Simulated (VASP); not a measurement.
The cell holds one Pt (fcc) (100) slab, with vacuum along c, ions free to move until forces fall under 0.03 eV/Å, no reconstruction beyond this cell, dipole correction on.

```yaml
crystal:
  lattice:
    - [2.80490, 0.00000, 0.00000]
    - [0.00000, 2.80490, 0.00000]
    - [0.00000, 0.00000, 27.07896]
  atoms:
    - { symbol: Pt, position: [0.00000, 0.50000, 0.31847] }
    - { symbol: Pt, position: [0.50000, 0.00000, 0.39002] }
    - { symbol: Pt, position: [0.00000, 0.50000, 0.46322] }
    - { symbol: Pt, position: [0.50000, 0.00000, 0.53678] }
    - { symbol: Pt, position: [0.00000, 0.50000, 0.60998] }
    - { symbol: Pt, position: [0.50000, 0.00000, 0.68153] }
```

Level of theory: PBE GGA, VASP's PBE PAW potentials (set 64) (plane waves; VASP). Run with 400 eV cut-off, 10×10×1 Γ-centred mesh, first-order Methfessel-Paxton smearing of 0.10 eV, potentials Pt.

Slab and bulk use different k-meshes, so the surface energy is good to a few per cent at best. Unless said otherwise, spin-orbit coupling is left out, though it shifts the bands of the heavy elements here.

Q: Predict its surface energy, work function, band gap (on the k-mesh).

A: 
| Item | Result |
|---|---|
| surface energy | 114 meV/Å^2 |
| work function | 5.65 eV |
| band gap (on the k-mesh) | none (metal, semimetal or under 0.01 eV) |

Measured: work function 5.75 eV (computed value off by -0.10 eV), as given by Abhirup Patra et al., Proceedings of the National Academy of Sciences (2017), arXiv:1702.08515.

The cell is a thin slab with vacuum, built from Pt (fcc): (100) face.
